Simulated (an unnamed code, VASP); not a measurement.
**Cross-check of HfS2 between VASP and the unnamed code**

One calculation is typed for both programs; each brings its own data sets. How far apart do they land? The cell is taken from a series of runs on this material, whose earlier steps may have relaxed, scaled, displaced or heated it; both programs get it as it stands.

Program: the unnamed code. Level of theory: plane waves, with VASP 6.6.1 beside it; LDA. Results are calculated unless marked as measured.

### Step 1. Set-up

Symmetry: P-3m1, No. 164, trigonal system. The conventional cell has a = 3.564 Å, b = 3.564 Å, c = 5.740 Å, α = 90.00°, β = 90.00°, γ = 120.00°. Hf has 6 S at 2.51 Å nearest. Nearest to S lie 3 Hf at 2.51 Å. Farther neighbours and most contacts between anions are not listed.

### Step 2. The unnamed code: zone-centre phonons, LDA

The unnamed code runs on its default PAW (the set named soft_2) files.

Second derivatives magnify differences that forces hide, and they need a tight electronic threshold.

Contents of input.yaml:

```yaml
crystal:
  lattice:
    - [3.5644878869, 0.0, 0.0]
    - [-1.7822439434, 3.0869370616, 0.0]
    - [0.0, 0.0, 5.7397845078]
  atoms:
    - { symbol: Hf, position: [0.0, 0.0, 0.0] }
    - { symbol: S, position: [0.6666666667, 0.3333333333, 0.7484914653] }
    - { symbol: S, position: [0.3333333333, 0.6666666667, 0.2515085347] }
kpoints:
  mp_grid: { grid: [9, 9, 6] }
hamiltonian:
  xc: lda
scf:
  occupations: { method: fixed }
output:
  eigenvalues: true
phonons:
  method: dfpt
  dielectric: true
  rigid_motions: translations
```

On the command line:

```console
$ dft run input.yaml --threads 8 --pin off --max-ram 14336MiB --backend cpu --events-out ev --progress --plain --runs-dir out
```

Numbers of over 12 decimals in the logs are rounded to 6 here.

The log of the run:

```text
Engine: dft, x86_64-unknown-linux-gnu
Pseudopotentials: kind: paw
Pseudopotential: Hf, paw, valence charge 26, recommended cutoff 420 eV (normal), Hf.paw
Pseudopotential: S, paw, valence charge 6, recommended cutoff 420 eV (normal), S.paw
Functional definition: SPW92
  exchange = slater_x
  correlation = pw_c
Crystal: 3 atoms, lattice volume = 63.157 Å³
Basis set: ecut = 420 eV, 1237 PW (Γ), exchange–correlation on 48×48×80 points (8 copies of the dense FFT grid, shifted against one another)
Bands: 23, of which v1, the nominal top of the filled ones, is band 19 counted from 1 (18 counted from 0)
Symmetry: 12 space group operations
k-points: 140 of 486 (irreducible under 2 space group operations, time reversal used)
Non-local potential: Hf, projectors of the file, l = 0: 3, l = 1: 2, l = 2: 2, l = 3: 3
Non-local potential: S, projectors of the file, l = 0: 2, l = 1: 2, l = 2: 2
PAW form: soft (Blöchl's): semilocal exchange-correlation on the pseudo side does not see the compensation charge
PAW frozen core: Hf, regenerated for the run's functional, and the local potential with it (the file was generated under x = pbe(κ = 0.804, μ = 0.219515), c = pbe(β = 0.066725))
PAW frozen core: S, regenerated for the run's functional, and the local potential with it (the file was generated under x = pbe(κ = 0.804, μ = 0.219515), c = pbe(β = 0.066725))
PAW one-centre angular grid: Hf, 590 points (default); XC on 64 Gauss nodes
PAW one-centre angular grid: S, 110 points (default); XC on 64 Gauss nodes
Initial density: superposition of atomic densities (neutral atoms: chi_scale 0, normalization atom), corrected by the library's trained network
Initial wavefunctions: pseudopotential atomic-orbital guess
Functional: x = slater, c = lda
SCF iter   1: F=—  HF=-17220.691985 eV  |F-HF|=—  |Δ(HF+E_count)|=         —  Δρ=7.16e-3  dr2=5.24e-2  ethr=1.77e-3  ⟨swp⟩=4.9  Hψ=12120  notcnv=0  defer=270
preconditioner: auto → Resta (q_TF=auto, 2.507 Å⁻¹)  ε∞=5.8  [insulator: Δε(μ)=0.596 eV  Ē_g=11.713 eV  n_scr=22 (ndim 8)  ℏωp=25.6 eV  f_vac=0.040  ε∞_Penn≈5.8]
SCF iter   2: F=—  HF=-17220.681945 eV  |F-HF|=—  |Δ(HF+E_count)|=   1.00e-2  Δρ=3.10e-3  dr2=3.91e-3  ethr=1.38e-4  ⟨swp⟩=2.1  Hψ=4728  notcnv=0  defer=276
SCF iter   3: F=—  HF=-17220.681009 eV  |F-HF|=—  |Δ(HF+E_count)|=   9.36e-4  Δρ=1.34e-3  dr2=8.33e-4  ethr=1.03e-5  ⟨swp⟩=2.0  Hψ=5540  notcnv=0  defer=276
SCF iter   4: F=—  HF=-17220.680772 eV  |F-HF|=—  |Δ(HF+E_count)|=   2.37e-4  Δρ=5.83e-4  dr2=2.05e-4  ethr=2.19e-6  ⟨swp⟩=2.0  Hψ=5547  notcnv=0  defer=276
SCF iter   5: F=—  HF=-17220.680749 eV  |F-HF|=—  |Δ(HF+E_count)|=   2.28e-5  Δρ=1.14e-4  dr2=1.55e-5  ethr=5.41e-7  ⟨swp⟩=2.0  Hψ=5319  notcnv=0
SCF iter   6: F=—  HF=-17220.680751 eV  |F-HF|=—  |Δ(HF+E_count)|=   1.75e-6  Δρ=2.74e-5  dr2=7.24e-7  ethr=4.09e-8  ⟨swp⟩=2.0  Hψ=4054  notcnv=0
SCF iter   7: F=—  HF=-17220.680752 eV  |F-HF|=—  |Δ(HF+E_count)|=   9.54e-7  Δρ=6.55e-6  dr2=3.95e-8  ethr=1.90e-9  ⟨swp⟩=2.0  Hψ=4083  notcnv=0
SCF iter   8: F=—  HF=-17220.680752 eV  |F-HF|=—  |Δ(HF+E_count)|=   4.75e-9  Δρ=1.92e-6  dr2=2.69e-9  ethr=1.04e-10  ⟨swp⟩=2.0  Hψ=5185  notcnv=0
SCF iter   9: F=—  HF=-17220.680752 eV  |F-HF|=—  |Δ(HF+E_count)|=  3.20e-10  Δρ=4.74e-7  dr2=1.97e-10  ethr=7.08e-12  ⟨swp⟩=2.0  Hψ=5741  notcnv=0
SCF iter  10: F=-17220.680752 eV  HF=-17220.680752 eV  |F-HF|=1.09e-11  |Δ(HF+E_count)|=  6.18e-11  Δρ=1.04e-7  dr2=1.26e-11  ethr=1.00e-12  ⟨swp⟩=6.6  Hψ=17352  notcnv=0
SCF 1 converged in 10 iterations: F = -17220.680752 eV  dr2 = 1.26e-11
  greatest PAW one-centre occupation: 0.998 electrons in one spin orbital (limit 2), on the Hf atom at site 0 (counted from 0), in its partial waves of l = 3
NSCF: frozen V_eff on 4 k-points
DFPT response loops at Γ: preconditioner auto → Resta (q_TF=auto, 2.507 Å⁻¹)  ε∞=9.3 (no band partly filled); β = 1.00, the filter's whole step (`scf.mixing.beta` (0.50) is not read by the response loops at its default; to damp them type it under 1.00, their step now; it binds the ground state too); Broyden in place of MSR1
── the response to a field inside a basis, on 14×14×8 k-points: an SCF that follows is theirs, and a resumed run solves both again ──
Bands: 20, of which v1, the nominal top of the filled ones, is band 19 counted from 1 (18 counted from 0)
k-points: 420 of 1568 (irreducible under 4 space group operations)
Initial density: handed on by an earlier stage of this run
Initial wavefunctions: pseudopotential atomic-orbital guess (no wavefunctions were taken with the density)
Eigensolver: Dense (420 Hₖ)
SCF iter   1: F=—  HF=-17220.679032 eV  |F-HF|=—  |Δ(HF+E_count)|=         —  Δρ=1.41e-4  dr2=7.54e-6  ethr=1.00e-1
preconditioner: auto → Resta (q_TF=auto, 2.507 Å⁻¹)  ε∞=7.7  [insulator: Δε(μ)=0.739 eV  Ē_g=9.902 eV  n_scr=22 (ndim 8)  ℏωp=25.6 eV  f_vac=0.033  ε∞_Penn≈7.7]
SCF iter   2: F=—  HF=-17220.679030 eV  |F-HF|=—  |Δ(HF+E_count)|=   2.07e-6  Δρ=7.66e-5  dr2=1.76e-6  ethr=1.98e-8
SCF iter   3: F=—  HF=-17220.679030 eV  |F-HF|=—  |Δ(HF+E_count)|=   1.01e-7  Δρ=3.05e-5  dr2=1.69e-7  ethr=4.63e-9
SCF iter   4: F=-17220.679030 eV  HF=-17220.679030 eV  |F-HF|=2.23e-9  |Δ(HF+E_count)|=   4.29e-8  Δρ=1.04e-5  dr2=2.44e-8  ethr=4.45e-10
SCF 1 converged in 4 iterations: F = -17220.679030 eV  dr2 = 2.44e-8
DFPT response loops at Γ: preconditioner auto → Resta (q_TF=auto, 2.507 Å⁻¹)  ε∞=9.0 (no band partly filled); β = 1.00, the filter's whole step (`scf.mixing.beta` (0.50) is not read by the response loops at its default; to damp them type it under 1.00, their step now; it binds the ground state too); Broyden in place of MSR1
WARN: field response: ε∞ stands inside a basis, on 14×14×8 points; the force constants stand on the 9×9×6 k-mesh, whose period is 12.51 times the interband length at k = (0.0000, 0.4444, 0.0000), direct gap 2.362 eV, under 14: take them and everything formed from them as unconverged, and compare with a denser kpoints.mp_grid
SCF converged after 10 iterations
Free energy (F): -17220.680752 eV
Harris-Foulkes:  -17220.680752 eV  (|F-HF|=1.09e-11)
Internal energy: -17220.680752 eV  (E = F + TS)
E sigma→0 (E₀):  -17220.680752 eV
Fermi energy:    9.829338 eV
--- Per-component energies (eV) ---
  E_band       = -183.557873
  E_kinetic    = 637.965665
  E_local      = -8007.209081  (includes V_loc(G=0)·N_el)
  E_nonlocal   = -1173.103213
  E_hartree    = 3698.365387
  E_xc         = -490.587668
  E_vxc        = -442.726232  (∫ρ·V_xc dr)
  E_paw        = -7823.020121  (= ΣΔE_a)
  E_vpaw       = 1404.784401  (= ΣTr[D̂ρ^β])
  E_aug_tail   = 0.000002  (compensation charges beyond the density's cutoff)
  E_ewald      = -4065.855362
  E_core_change = 2.763638  (= ΣΔE_core)
  E_smearing   = -0.000000  (= −TS)
  E_closure    = 0.000000  (closes the sum)
  Σ components = -17220.680752   (vs F -17220.680752, Δ=0.00e0)
--- Band table (eV; the first three rows and the last of 140) ---
  k-point 0: bands = [... 15 lower, 6.8248, 9.7117, 9.7117, 9.8293, 11.5469, 11.5469, 12.0960, 15.0485]
  k-point 1: bands = [... 15 lower, 6.8378, 9.2813, 9.6644, 9.6644, 11.5323, 11.5323, 12.2740, 15.1814]
  k-point 2: bands = [... 15 lower, 6.8647, 8.2440, 9.5720, 9.5720, 11.5027, 11.5027, 12.4419, 15.4703]
  k-point 139: bands = [... 15 lower, 7.1191, 7.3279, 7.6443, 8.5031, 12.0853, 12.1681, 13.8103, 15.0229]
--- Phonons (Γ-DFPT): 4 representative perturbations + reference, on 140 of 486 k-points (Σ response iterations 14) ---
  k mesh reduced under 2 symmetry operations, with k and −k counted as one. Each operation leaves every solved perturbation unchanged. A smaller set is not considered because the run solves the response to a homogeneous field
  ASR residual: 3.821e-5 → 0.000e0 eV/Å²; symmetrization residual: 2.189e-5 eV/Å²
  ASR residual per site (eV/Å²): 2.74e-5 3.82e-5 3.82e-5
  Γ frequencies (cm⁻¹): 0.00 0.00 0.00 150.80 150.80 262.30 262.30 305.03 329.77
  ε∞ (high-frequency dielectric tensor):
       11.953563     0.000000     0.000000
        0.000000    11.953563     0.000000
        0.000000     0.000000     6.396846
  ε⁰ (static dielectric tensor: ions relaxed, cell fixed):
       46.688858     0.000000     0.000000
        0.000000    46.688858     0.000000
        0.000000     0.000000     7.151762
  ε⁰ − ε∞ (ionic part):
       34.735296     0.000000     0.000000
        0.000000    34.735296     0.000000
        0.000000     0.000000     0.754917
  softest optical mode at Γ: 150.80 cm⁻¹; the repairs (sum rule, projections) moved no ω² at Γ by more than (1.41 cm⁻¹)²
  Born effective charges Z* (e; rows j = field, columns β = displacement):
    site 0:
         6.91588    0.00000    0.00000
         0.00000    6.91588    0.00000
         0.00000    0.00000    2.06227
    site 1:
        -3.45794   -0.00000   -0.00000
        -0.00000   -3.45794   -0.00000
        -0.00000   -0.00000   -1.03114
    site 2:
        -3.45794   -0.00000   -0.00000
        -0.00000   -3.45794   -0.00000
        -0.00000   -0.00000   -1.03114
  Z* charge neutrality: 2.359e-3 e pre-enforcement
  solved inside a basis spanned on kpoints, on 14×14×8 k-points, its susceptibility summed on 18×18×10: ε∞ is read to err by 4.2e-2, Z* by 4.0e-2 e (field_mesh: kpoints solves on kpoints); Z* is corrected for what the basis lacks
  optical modes at Γ without the LO–TO term, one row a degenerate level:
      ω (cm⁻¹)  modes    IR ((D/Å)²/amu)
        150.80      2            46.7834
        262.30      2             0.0000
        305.03      1             2.0800
        329.77      1             0.0000
  optical modes at Γ + LO–TO along q̂ = [1.0000, 0.0000, 0.0000]:
      ω (cm⁻¹)  modes    IR ((D/Å)²/amu)
        150.80      1            23.3917
        262.30      2             0.0000
[...]
optical modes at Γ + LO–TO along q̂ = [0.0000, 1.0000, 0.0000]:
      ω (cm⁻¹)  modes    IR ((D/Å)²/amu)
[...]
262.30      2             0.0000
        298.04      1            23.3917
        305.03      1             2.0800
        329.77      1             0.0000
  optical modes at Γ + LO–TO along q̂ = [0.0000, 0.0000, 1.0000]:
      ω (cm⁻¹)  modes    IR ((D/Å)²/amu)
        150.80      2            46.7834
        262.30      2             0.0000
        322.53      1             2.0800
        329.77      1             0.0000
```

It took 20 s on 8 threads of AMD EPYC 9R45 (Zen 5), shared host; peak memory 2 GiB.

Reading the cycles: dr2 is the Hartree energy of the density residual (eV), the measure of convergence; HF is the Harris–Foulkes estimate of the energy, which meets the free energy F at convergence.

(Continued in part 2 of 3.)

[Lines on the potential files, build, host, timing and source positions are cut from VASP's logs without a mark.]

[Logs are printed without paths, hosts, clocks, repeated set-up lines and the standing remarks that a program may print on its own settings, such as how far it seeks lower states.]

[Hosts, paths, dates, database ids (printed as entryN), source tags and the programs' standing remarks are cut or masked in the printed files.]

[VASP runs that did not converge can be left out without a line of their own.]
